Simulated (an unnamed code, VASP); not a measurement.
# Cross-check of SrTiO3 (Tausonite) between VASP and the unnamed code, part 2 of 3

One calculation is typed for both programs; each brings its own data sets. How far apart do they land? The cell is taken from a series of runs on this material, whose earlier steps may have relaxed, scaled, displaced or heated it; both programs get it as it stands.

VASP 6.6.1 and the unnamed code.

So far: The structure; VASP: dielectric response, LDA, DFT+U.

### Step 3. The unnamed code: dielectric response, LDA, DFT+U

Level of this step: the unnamed code beside VASP: Kohn-Sham DFT, plane waves, LDA, DFT+U (unnamed code).

The unnamed code runs on its default PAW (the set named soft_2) files.

The same cell, functional (in two slightly different forms) and mesh now go to the unnamed code, which takes its cutoff from its data sets.

input.yaml

```yaml
crystal:
  lattice:
    - [3.8648194073, 0.0, 0.0]
    - [0.0, 3.8648194073, 0.0]
    - [0.0, 0.0, 3.8648194073]
  atoms:
    - { symbol: Sr, position: [0.5, 0.5, 0.5] }
    - { symbol: Ti, position: [0.0, 0.0, 0.0] }
    - { symbol: O, position: [0.5, 0.0, 0.0] }
    - { symbol: O, position: [0.0, 0.5, 0.0] }
    - { symbol: O, position: [0.0, 0.0, 0.5] }
kpoints:
  mp_grid: { grid: [6, 6, 6] }
hamiltonian:
  xc: lda
  hubbard: { sites: [{ species: Ti, l: d, u_eff: 4.0 }] }
scf:
  occupations: { method: fixed }
output:
  eigenvalues: true
dielectric: {}
```

The run is started by

```console
> dft run input.yaml --threads 8 --pin off --max-ram 16384MiB --backend cpu --events-out ev --progress --plain --runs-dir out
```

Numbers of over 12 decimals in the logs are rounded to 6 here.

What it wrote:

```text
Sr: projections on atomic orbitals take those of the free atom [Ar 3d10] 4s2 4p6 5s2, of charge +0.00 (hamiltonian.pseudopotentials.projection_atoms); the dataset's partial waves leave at most 2.8e-6 of an orbital's norm unspanned inside its sphere
Ti: projections on atomic orbitals take those of the free atom [Ne] 3s2 3p6 3d2 4s2, of charge +0.00 (hamiltonian.pseudopotentials.projection_atoms); the dataset's partial waves leave at most 4.1e-7 of an orbital's norm unspanned inside its sphere
O: projections on atomic orbitals take those of the free atom [He] 2s2 2p4, of charge +0.00 (hamiltonian.pseudopotentials.projection_atoms); the dataset's partial waves leave at most 1.9e-8 of an orbital's norm unspanned inside its sphere
Engine: dft, aarch64-unknown-linux-gnu
Pseudopotentials: kind: paw
Pseudopotential: Sr, paw, valence charge 10, recommended cutoff 420 eV (normal), Sr.paw
Pseudopotential: Ti, paw, valence charge 12, recommended cutoff 420 eV (normal), Ti.paw
Pseudopotential: O, paw, valence charge 6, recommended cutoff 420 eV (normal), O.paw
Functional definition: SPW92
  exchange = slater_x
  correlation = pw_c
Crystal: 5 atoms, lattice volume = 57.728 Å³
Basis set: ecut = 420 eV, 1141 PW (Γ), exchange–correlation on 54×54×54 points (8 copies of the dense FFT grid, shifted against one another)
Bands: 25, of which v1, the nominal top of the filled ones, is band 20 counted from 1 (19 counted from 0)
Symmetry: 48 space group operations
k-points: 40 of 216 (irreducible under 8 space group operations, time reversal used)
Non-local potential: Sr, projectors of the file, l = 0: 3, l = 1: 2, l = 2: 2
Non-local potential: Ti, projectors of the file, l = 0: 3, l = 1: 2, l = 2: 3, l = 3: 1
Non-local potential: O, projectors of the file, l = 0: 2, l = 1: 2, l = 2: 1
PAW form: soft (Blöchl's): semilocal exchange-correlation on the pseudo side does not see the compensation charge
PAW frozen core: Sr, regenerated for the run's functional, and the local potential with it (the file was generated under x = pbe(κ = 0.804, μ = 0.219515), c = pbe(β = 0.066725))
PAW frozen core: Ti, regenerated for the run's functional, and the local potential with it (the file was generated under x = pbe(κ = 0.804, μ = 0.219515), c = pbe(β = 0.066725))
PAW frozen core: O, regenerated for the run's functional, and the local potential with it (the file was generated under x = pbe(κ = 0.804, μ = 0.219515), c = pbe(β = 0.066725))
PAW one-centre angular grid: Sr, 110 points (default); XC on 64 Gauss nodes
PAW one-centre angular grid: Ti, 590 points (default); XC on 64 Gauss nodes
PAW one-centre angular grid: O, 110 points (default); XC on 64 Gauss nodes
Initial density: superposition of atomic densities (chi_scale 0.1, normalization cell, long waves kept (reshape's long-wave potential 0.00 eV rms))
Initial wavefunctions: pseudopotential atomic-orbital guess
Functional: x = slater, c = lda
SCF iter   1: F=—  HF=-7566.437110 eV  |F-HF|=—  |Δ(HF+E_count)|=         —  Δρ=6.06e-2  dr2=2.37e0  ethr=3.10e-3  ⟨swp⟩=4.5  Hψ=4468  notcnv=0  defer=80
preconditioner: auto → Resta (q_TF=auto, 2.566 Å⁻¹)  ε∞=4.9  [insulator: Δε(μ)=3.168 eV  Ē_g=13.515 eV  n_scr=18 (ndim 8)  ℏωp=26.8 eV  f_vac=0.000  ε∞_Penn≈4.9]
SCF iter   2: F=—  HF=-7565.967868 eV  |F-HF|=—  |Δ(HF+E_count)|=   4.69e-1  Δρ=3.22e-2  dr2=4.59e-1  ethr=3.10e-3  ⟨swp⟩=2.6  Hψ=2241  notcnv=0  defer=85
SCF iter   3: F=—  HF=-7565.892201 eV  |F-HF|=—  |Δ(HF+E_count)|=   7.57e-2  Δρ=1.40e-2  dr2=1.18e-1  ethr=1.15e-3  ⟨swp⟩=2.0  Hψ=1597  notcnv=0  defer=77
SCF iter   4: F=—  HF=-7565.875886 eV  |F-HF|=—  |Δ(HF+E_count)|=   1.63e-2  Δρ=5.52e-3  dr2=1.31e-2  ethr=2.96e-4  ⟨swp⟩=2.1  Hψ=1646  notcnv=0  defer=98
SCF iter   5: F=—  HF=-7565.874912 eV  |F-HF|=—  |Δ(HF+E_count)|=   9.74e-4  Δρ=1.37e-3  dr2=7.78e-4  ethr=3.28e-5  ⟨swp⟩=2.0  Hψ=1423  notcnv=0  defer=98
SCF iter   6: F=—  HF=-7565.874887 eV  |F-HF|=—  |Δ(HF+E_count)|=   2.52e-5  Δρ=2.42e-4  dr2=3.26e-5  ethr=1.94e-6  ⟨swp⟩=2.3  Hψ=1600  notcnv=0  defer=98
SCF iter   7: F=—  HF=-7565.874890 eV  |F-HF|=—  |Δ(HF+E_count)|=   2.98e-6  Δρ=5.13e-5  dr2=1.88e-6  ethr=8.14e-8  ⟨swp⟩=2.4  Hψ=1529  notcnv=0  defer=57
SCF iter   8: F=—  HF=-7565.874890 eV  |F-HF|=—  |Δ(HF+E_count)|=   8.19e-7  Δρ=9.72e-6  dr2=5.51e-8  ethr=4.70e-9  ⟨swp⟩=2.4  Hψ=1519  notcnv=0  defer=46
SCF iter   9: F=—  HF=-7565.874890 eV  |F-HF|=—  |Δ(HF+E_count)|=   1.33e-9  Δρ=1.61e-6  dr2=2.03e-9  ethr=1.38e-10  ⟨swp⟩=2.1  Hψ=1525  notcnv=0  defer=46
SCF iter  10: F=—  HF=-7565.874890 eV  |F-HF|=—  |Δ(HF+E_count)|=  4.09e-11  Δρ=4.46e-7  dr2=1.60e-10  ethr=5.08e-12  ⟨swp⟩=2.4  Hψ=1504  notcnv=0  defer=46
SCF iter  11: F=-7565.874890 eV  HF=-7565.874890 eV  |F-HF|=5.46e-12  |Δ(HF+E_count)|=  7.28e-12  Δρ=1.04e-7  dr2=6.25e-12  ethr=1.00e-12  ⟨swp⟩=9.3  Hψ=3744  notcnv=0
SCF 1 converged in 11 iterations: F = -7565.874890 eV  dr2 = 6.25e-12
  greatest PAW one-centre occupation: 0.999 electrons in one spin orbital (limit 2), on the Ti atom at site 1 (counted from 0), in its partial waves of l = 0
DFPT response loops at Γ: preconditioner auto → none (the input reference at scf.mixing.eps_inf says where Resta's filter doesn't serve); β = 0.50; Broyden in place of MSR1
── the response to a field inside a basis, on 8×8×8 k-points: an SCF that follows is theirs, and a resumed run solves both again ──
Bands: 21, of which v1, the nominal top of the filled ones, is band 20 counted from 1 (19 counted from 0)
k-points: 20 of 512
Initial density: handed on by an earlier stage of this run
Initial wavefunctions: pseudopotential atomic-orbital guess (no wavefunctions were taken with the density)
Eigensolver: Dense (20 Hₖ)
SCF iter   1: F=—  HF=-7565.878768 eV  |F-HF|=—  |Δ(HF+E_count)|=         —  Δρ=7.14e-4  dr2=4.98e-5  ethr=1.00e-1
preconditioner: auto → Resta (q_TF=auto, 2.566 Å⁻¹)  ε∞=6.8  [insulator: Δε(μ)=2.516 eV  Ē_g=11.143 eV  n_scr=18 (ndim 8)  ℏωp=26.8 eV  f_vac=0.000  ε∞_Penn≈6.8]
SCF iter   2: F=—  HF=-7565.878750 eV  |F-HF|=—  |Δ(HF+E_count)|=   1.78e-5  Δρ=3.25e-4  dr2=1.61e-5  ethr=1.25e-7
SCF iter   3: F=—  HF=-7565.878747 eV  |F-HF|=—  |Δ(HF+E_count)|=   2.87e-6  Δρ=1.39e-4  dr2=3.33e-6  ethr=4.02e-8
SCF iter   4: F=—  HF=-7565.878746 eV  |F-HF|=—  |Δ(HF+E_count)|=   7.02e-7  Δρ=2.16e-5  dr2=1.37e-7  ethr=8.32e-9
SCF iter   5: F=-7565.878746 eV  HF=-7565.878746 eV  |F-HF|=6.85e-9  |Δ(HF+E_count)|=   3.42e-8  Δρ=3.50e-6  dr2=9.64e-9  ethr=3.43e-10
SCF 1 converged in 5 iterations: F = -7565.878746 eV  dr2 = 9.64e-9
DFPT response loops at Γ: mixed as the last ones told, above
SCF converged after 11 iterations
Free energy (F): -7565.874890 eV
Harris-Foulkes:  -7565.874890 eV  (|F-HF|=5.46e-12)
Internal energy: -7565.874890 eV  (E = F + TS)
E sigma→0 (E₀):  -7565.874890 eV
Fermi energy:    10.223650 eV
--- Per-component energies (eV) ---
  E_band       = -198.779591
  E_kinetic    = 1046.790475
  E_local      = -2343.852567  (includes V_loc(G=0)·N_el)
  E_nonlocal   = 360.429823
  E_hartree    = 812.679732
  E_xc         = -490.628848
  E_vxc        = -569.545291  (∫ρ·V_xc dr)
  E_hubbard    = 3.442275  (on-site DFT+U / exact-exchange correction)
  E_vhub       = 2.341583  (the Hubbard potential's part of the band-sum identity)
  E_paw        = -4034.292710  (= ΣΔE_a)
  E_vpaw       = -320.310833  (= ΣTr[D̂ρ^β])
  E_aug_tail   = 0.007741  (compensation charges beyond the density's cutoff)
  E_ewald      = -2921.361663
  E_core_change = 0.910850  (= ΣΔE_core)
  E_smearing   = -0.000000  (= −TS)
  E_closure    = 0.000000  (closes the sum)
  Σ components = -7565.874890   (vs F -7565.874890, Δ=0.00e0)
--- Band table (eV; the first three rows and the last of 40) ---
  k-point 0: bands = [... 16 lower, 8.9627, 9.8294, 9.8294, 9.8294, 12.5427, 12.5427, 12.5427, 14.5347, ... 1 higher]
  k-point 1: bands = [... 16 lower, 8.7054, 9.0536, 9.6809, 9.6809, 12.5844, 13.0747, 13.0747, 14.5762, ... 1 higher]
  k-point 2: bands = [... 16 lower, 8.1302, 8.2613, 9.4913, 9.4913, 12.6712, 13.9794, 13.9794, 14.6139, ... 1 higher]
  k-point 39: bands = [... 16 lower, 6.5272, 10.2236, 10.2236, 10.2236, 14.9966, 14.9966, 14.9966, 17.1420, ... 1 higher]
Occupation matrices written to <dir>
--- Dielectric response (ions clamped): 3 representative field directions + reference, inside a basis on a mesh of 512 k-points (Σ response iterations 15) ---
  ε∞ (high-frequency dielectric tensor):
        5.686493     0.000000    -0.000000
        0.000000     5.686493     0.000000
       -0.000000     0.000000     5.686493
  Born effective charges Z* (e; rows j = field, columns β = displacement):
    site 0:
         2.57074   -0.00000    0.00000
         0.00000    2.57074    0.00000
         0.00000   -0.00000    2.57074
    site 1:
         6.75842    0.00000    0.00000
        -0.00000    6.75842    0.00000
         0.00000    0.00000    6.75842
    site 2:
        -5.37905   -0.00000    0.00000
         0.00000   -1.97505    0.00000
         0.00000   -0.00000   -1.97505
    site 3:
        -1.97505   -0.00000    0.00000
         0.00000   -5.37905    0.00000
         0.00000   -0.00000   -1.97505
    site 4:
        -1.97505    0.00000    0.00000
        -0.00000   -1.97505    0.00000
         0.00000   -0.00000   -5.37905
  Z* charge neutrality: 3.247e-3 e pre-enforcement
  solved inside a basis spanned on kpoints, on 8×8×8 k-points, its susceptibility summed on 10×10×10: ε∞ is read to err by 1.7e-2, Z* by 2.8e-2 e (field_mesh: kpoints solves on kpoints); Z* is corrected for what the basis lacks
```

It took 17 s on 8 threads of Arm Neoverse N1, shared host; peak memory 0.62 GiB.

Reading the cycles: dr2 is the Hartree energy of the density residual (eV), the measure of convergence; HF is the Harris–Foulkes estimate of the energy, which meets the free energy F at convergence.

### Step 4. Comparison

Known differences besides the potentials themselves: U acts on the PAW sphere in VASP and on atomic orbitals in the unnamed code, so only states and trends compare; the two LDA forms differ slightly; fixed occupations in the unnamed code, narrow Gaussian smearing in VASP; VASP's response is taken on the typed mesh, the unnamed code refines its own for the field response alone; the cutoff is 420 eV in the unnamed code and 520 eV in VASP; VASP's log shows a relativistic correction to its local exchange, the unnamed code's none. Total energies have different zeros and are not compared.

Compared:

```csv
quantity,unnamed code,VASP,difference
ε∞ xx,5.69,5.69,+0.01 %
ε∞ yy,5.69,5.69,+0.01 %
ε∞ zz,5.69,5.69,+0.01 %
Born charge of Sr1 (mean of the diagonal) (e),2.57,2.57,0.00
Born charge of Ti2 (mean of the diagonal) (e),6.76,6.63,+0.13
Born charge of O3 (mean of the diagonal) (e),-3.11,-3.06,-0.05
```

### Step 5. VASP: dielectric response, PBEsol, DFT+U

The response to a field tests empty states and converges slowly with the mesh. The cell compared in this pair holds 59.42 Å³, against 57.73 Å³ for the pair before.

INCAR

```
SYSTEM = SrTiO3
PREC = Accurate
ENCUT = 520
EDIFF = 1E-08
NELM = 200
ISMEAR = 0
SIGMA = 0.01
LREAL = .FALSE.
ALGO = Normal
GGA = PS
NBANDS = 26
LDAU = .TRUE.
LDAUTYPE = 2
LDAUL = -1 2 -1
LDAUU = 0 4 0
LDAUJ = 0 0 0
LDAUPRINT = 1
LASPH = .TRUE.
LMAXMIX = 4
LORBIT = 11
LWAVE = .FALSE.
LCHARG = .FALSE.
ISIF = 2
LEPSILON = .TRUE.
GGA_COMPAT = .FALSE.
EFERMI = MIDGAP
KPAR = 2
```

POSCAR

```
SrTiO3
1.0
    3.9021216925      0.0000000000      0.0000000000
    0.0000000000      3.9021216925      0.0000000000
    0.0000000000      0.0000000000      3.9021216925
Sr Ti O
1 1 3
Direct
    0.5000000000      0.5000000000      0.5000000000
    0.0000000000      0.0000000000      0.0000000000
    0.5000000000      0.0000000000      0.0000000000
    0.0000000000      0.5000000000      0.0000000000
    0.0000000000      0.0000000000      0.5000000000
```

KPOINTS

```
Automatic mesh
0
Gamma
6 6 6
0 0 0
```

The projector-augmented-wave data sets are Sr_sv, Ti_sv and O (PBE family, release 64).

The run is started by

```console
> mpirun -np 2 vasp_std
```

What it wrote:

```text
[banner, memory and clock lines left out]
running    2 mpi-ranks, on    1 nodes
[...]
|                                                                             |
|               ----> ADVICE to this user running VASP <----                  |
|                                                                             |
|     You enforced a specific xc type in the INCAR file but a different       |
|     [... a line on the potential file left out ...]
|     I HOPE YOU KNOW WHAT YOU ARE DOING!                                     |
|                                                                             |

 LDA part: xc-table for (Slater+PW92), standard interpolation
 POSCAR, INCAR and KPOINTS ok, starting setup
[...]
entering main loop
       N       E                     dE             d eps       ncg     rms          rms(c)
DAV:   1     0.424613593882E+03    0.42461E+03   -0.20945E+04  1040   0.166E+03
DAV:   2    -0.138292988702E+02   -0.43844E+03   -0.42542E+03  1278   0.451E+02
[...]
RMM:  20    -0.812783585715E+00   -0.19198E-05   -0.18250E-06  4090   0.541E-03    0.495E-03
RMM:  21    -0.812782665962E+00    0.91975E-06   -0.11436E-05  3885   0.498E-03    0.469E-03
 change of polarisation eV/A/(eV/A) component  2 :    -0.204     1.539    -0.181
 dielectric tensor                  component  2 :    -0.621     5.686    -0.551
 Linear response to external field, progress :
  Direction:   3
       N       E                     dE             d eps       ncg     rms          rms(c)
RMM:   1    -0.721912628929E+00   -0.72191E+00   -0.22619E+00  3490   0.917E+00
RMM:   2    -0.780621810273E+00   -0.58709E-01   -0.14782E-01  4047   0.178E+00    0.141E+00
RMM:   3    -0.775079309308E+00    0.55425E-02   -0.77739E-02  3960   0.130E+00    0.882E-01
RMM:   4    -0.798177407989E+00   -0.23098E-01   -0.37335E-02  3988   0.108E+00    0.274E-01
[...]
RMM:  13    -0.812445460797E+00   -0.16980E-04   -0.11294E-04  4668   0.170E-02    0.141E-02
RMM:  14    -0.812467862969E+00   -0.22402E-04   -0.95325E-05  4803   0.138E-02    0.141E-02
RMM:  15    -0.812492487898E+00   -0.24625E-04   -0.75827E-05  4610   0.112E-02    0.133E-02
 change of polarisation eV/A/(eV/A) component  3 :    -0.138    -0.247     1.538
 dielectric tensor                  component  3 :    -0.420    -0.751     5.684
 Born effective charges drift removed
```

Parts of OUTCAR (step 5):

```text
  Total        1.1456378      1.1456378      1.1456378     -0.0000000     -0.0000000      0.0000000
  in kB       30.8926735     30.8926735     30.8926735     -0.0000000     -0.0000000      0.0000000
  external PRESSURE =      30.8926735 kB  Pullay stress =       0.0000000 kB

 POSITION                                       TOTAL-FORCE (eV/Angst)
 -----------------------------------------------------------------------------------
      1.95106      1.95106      1.95106         0.000000      0.000000      0.000000
      0.00000      0.00000      0.00000         0.000000      0.000000      0.000000
      1.95106      0.00000      0.00000         0.000000      0.000000      0.000000
      0.00000      1.95106      0.00000         0.000000      0.000000      0.000000
      0.00000      0.00000      1.95106         0.000000      0.000000      0.000000
 -----------------------------------------------------------------------------------
    total drift:                                0.000000     -0.000000      0.000000

 MACROSCOPIC STATIC DIELECTRIC TENSOR (including local field effects in DFT)
 ------------------------------------------------------
           5.685281     0.000000    -0.000000
           0.000000     5.685281    -0.000000
           0.000000    -0.000000     5.685281
 ------------------------------------------------------

[... 1 part as in an earlier step ...]

[... 1 further part left out ...]
```

### Step 6. The unnamed code: dielectric response, PBEsol, DFT+U

The same cell, functional and mesh now go to the unnamed code, which takes its cutoff from its data sets.

The cell is taken from a series of runs on this material, whose earlier steps may have relaxed, scaled, displaced or heated it; both programs get it as it stands.

input.yaml, the sections that differ from step 3:

```yaml
crystal:
  lattice:
    - [3.9021216925, 0.0, 0.0]
    - [0.0, 3.9021216925, 0.0]
    - [0.0, 0.0, 3.9021216925]
  atoms:
    - { symbol: Sr, position: [0.5, 0.5, 0.5] }
    - { symbol: Ti, position: [0.0, 0.0, 0.0] }
    - { symbol: O, position: [0.5, 0.0, 0.0] }
    - { symbol: O, position: [0.0, 0.5, 0.0] }
    - { symbol: O, position: [0.0, 0.0, 0.5] }
hamiltonian:
  xc: pbesol
  hubbard: { sites: [{ species: Ti, l: d, u_eff: 4.0 }] }
# kpoints, scf, output, dielectric: as in step 3
```

The run is started by

```console
> dft run input.yaml --threads 8 --pin off --max-ram 16384MiB --backend cpu --events-out ev --progress --plain --runs-dir out
```

What it wrote:

```text
[...]
Crystal: 5 atoms, lattice volume = 59.416 Å³
Basis set: ecut = 420 eV, 1189 PW (Γ), exchange–correlation on 54×54×54 points (8 copies of the dense FFT grid, shifted against one another)
Bands: 25, of which v1, the nominal top of the filled ones, is band 20 counted from 1 (19 counted from 0)
Symmetry: 48 space group operations
k-points: 40 of 216 (irreducible under 8 space group operations, time reversal used)
[...]
2.57123   -0.00000    0.00000
        -0.00000    2.57123    0.00000
         0.00000    0.00000    2.57123
    site 1:
         6.74562    0.00000    0.00000
        -0.00000    6.74562    0.00000
[...]
site 2:
[...]
site 3:
[...]
0.00000    0.00000   -1.95517
    site 4:
        -1.95517    0.00000    0.00000
        -0.00000   -1.95517    0.00000
         0.00000    0.00000   -5.40652
  Z* charge neutrality: 4.879e-3 e pre-enforcement
[...]
[key lines of the parts left out:]
SCF converged after 11 iterations
Free energy (F): -7653.729717 eV
Fermi energy:    10.059054 eV
```

Wall time 18 s (8 threads of Arm Neoverse N1, shared host); peak memory 0.65 GiB.

### Step 7. Comparison

What differs besides the data sets and the points named for the pairs above, as far as they apply: the unnamed code makes its cores anew for this functional, VASP keeps those of its PBE data sets. Total energies have different zeros and are not compared.

Compared:

```csv
quantity,unnamed code,VASP,difference
ε∞ xx,5.69,5.69,+0.10 %
ε∞ yy,5.69,5.69,+0.10 %
ε∞ zz,5.69,5.69,+0.10 %
Born charge of Sr1 (mean of the diagonal) (e),2.57,2.57,0.00
Born charge of Ti2 (mean of the diagonal) (e),6.75,6.62,+0.12
Born charge of O3 (mean of the diagonal) (e),-3.11,-3.06,-0.04
```

(Part 2 of 3 ends here.)

[Lines on the potential files, build, host, timing and source positions are cut from VASP's logs without a mark.]

[Logs are printed without paths, hosts, clocks, repeated set-up lines and the standing remarks that a program may print on its own settings, such as how far it seeks lower states.]

[Hosts, paths, dates, database ids (printed as entryN), source tags and the programs' standing remarks are cut or masked in the printed files.]

[VASP runs that did not converge can be left out without a line of their own.]
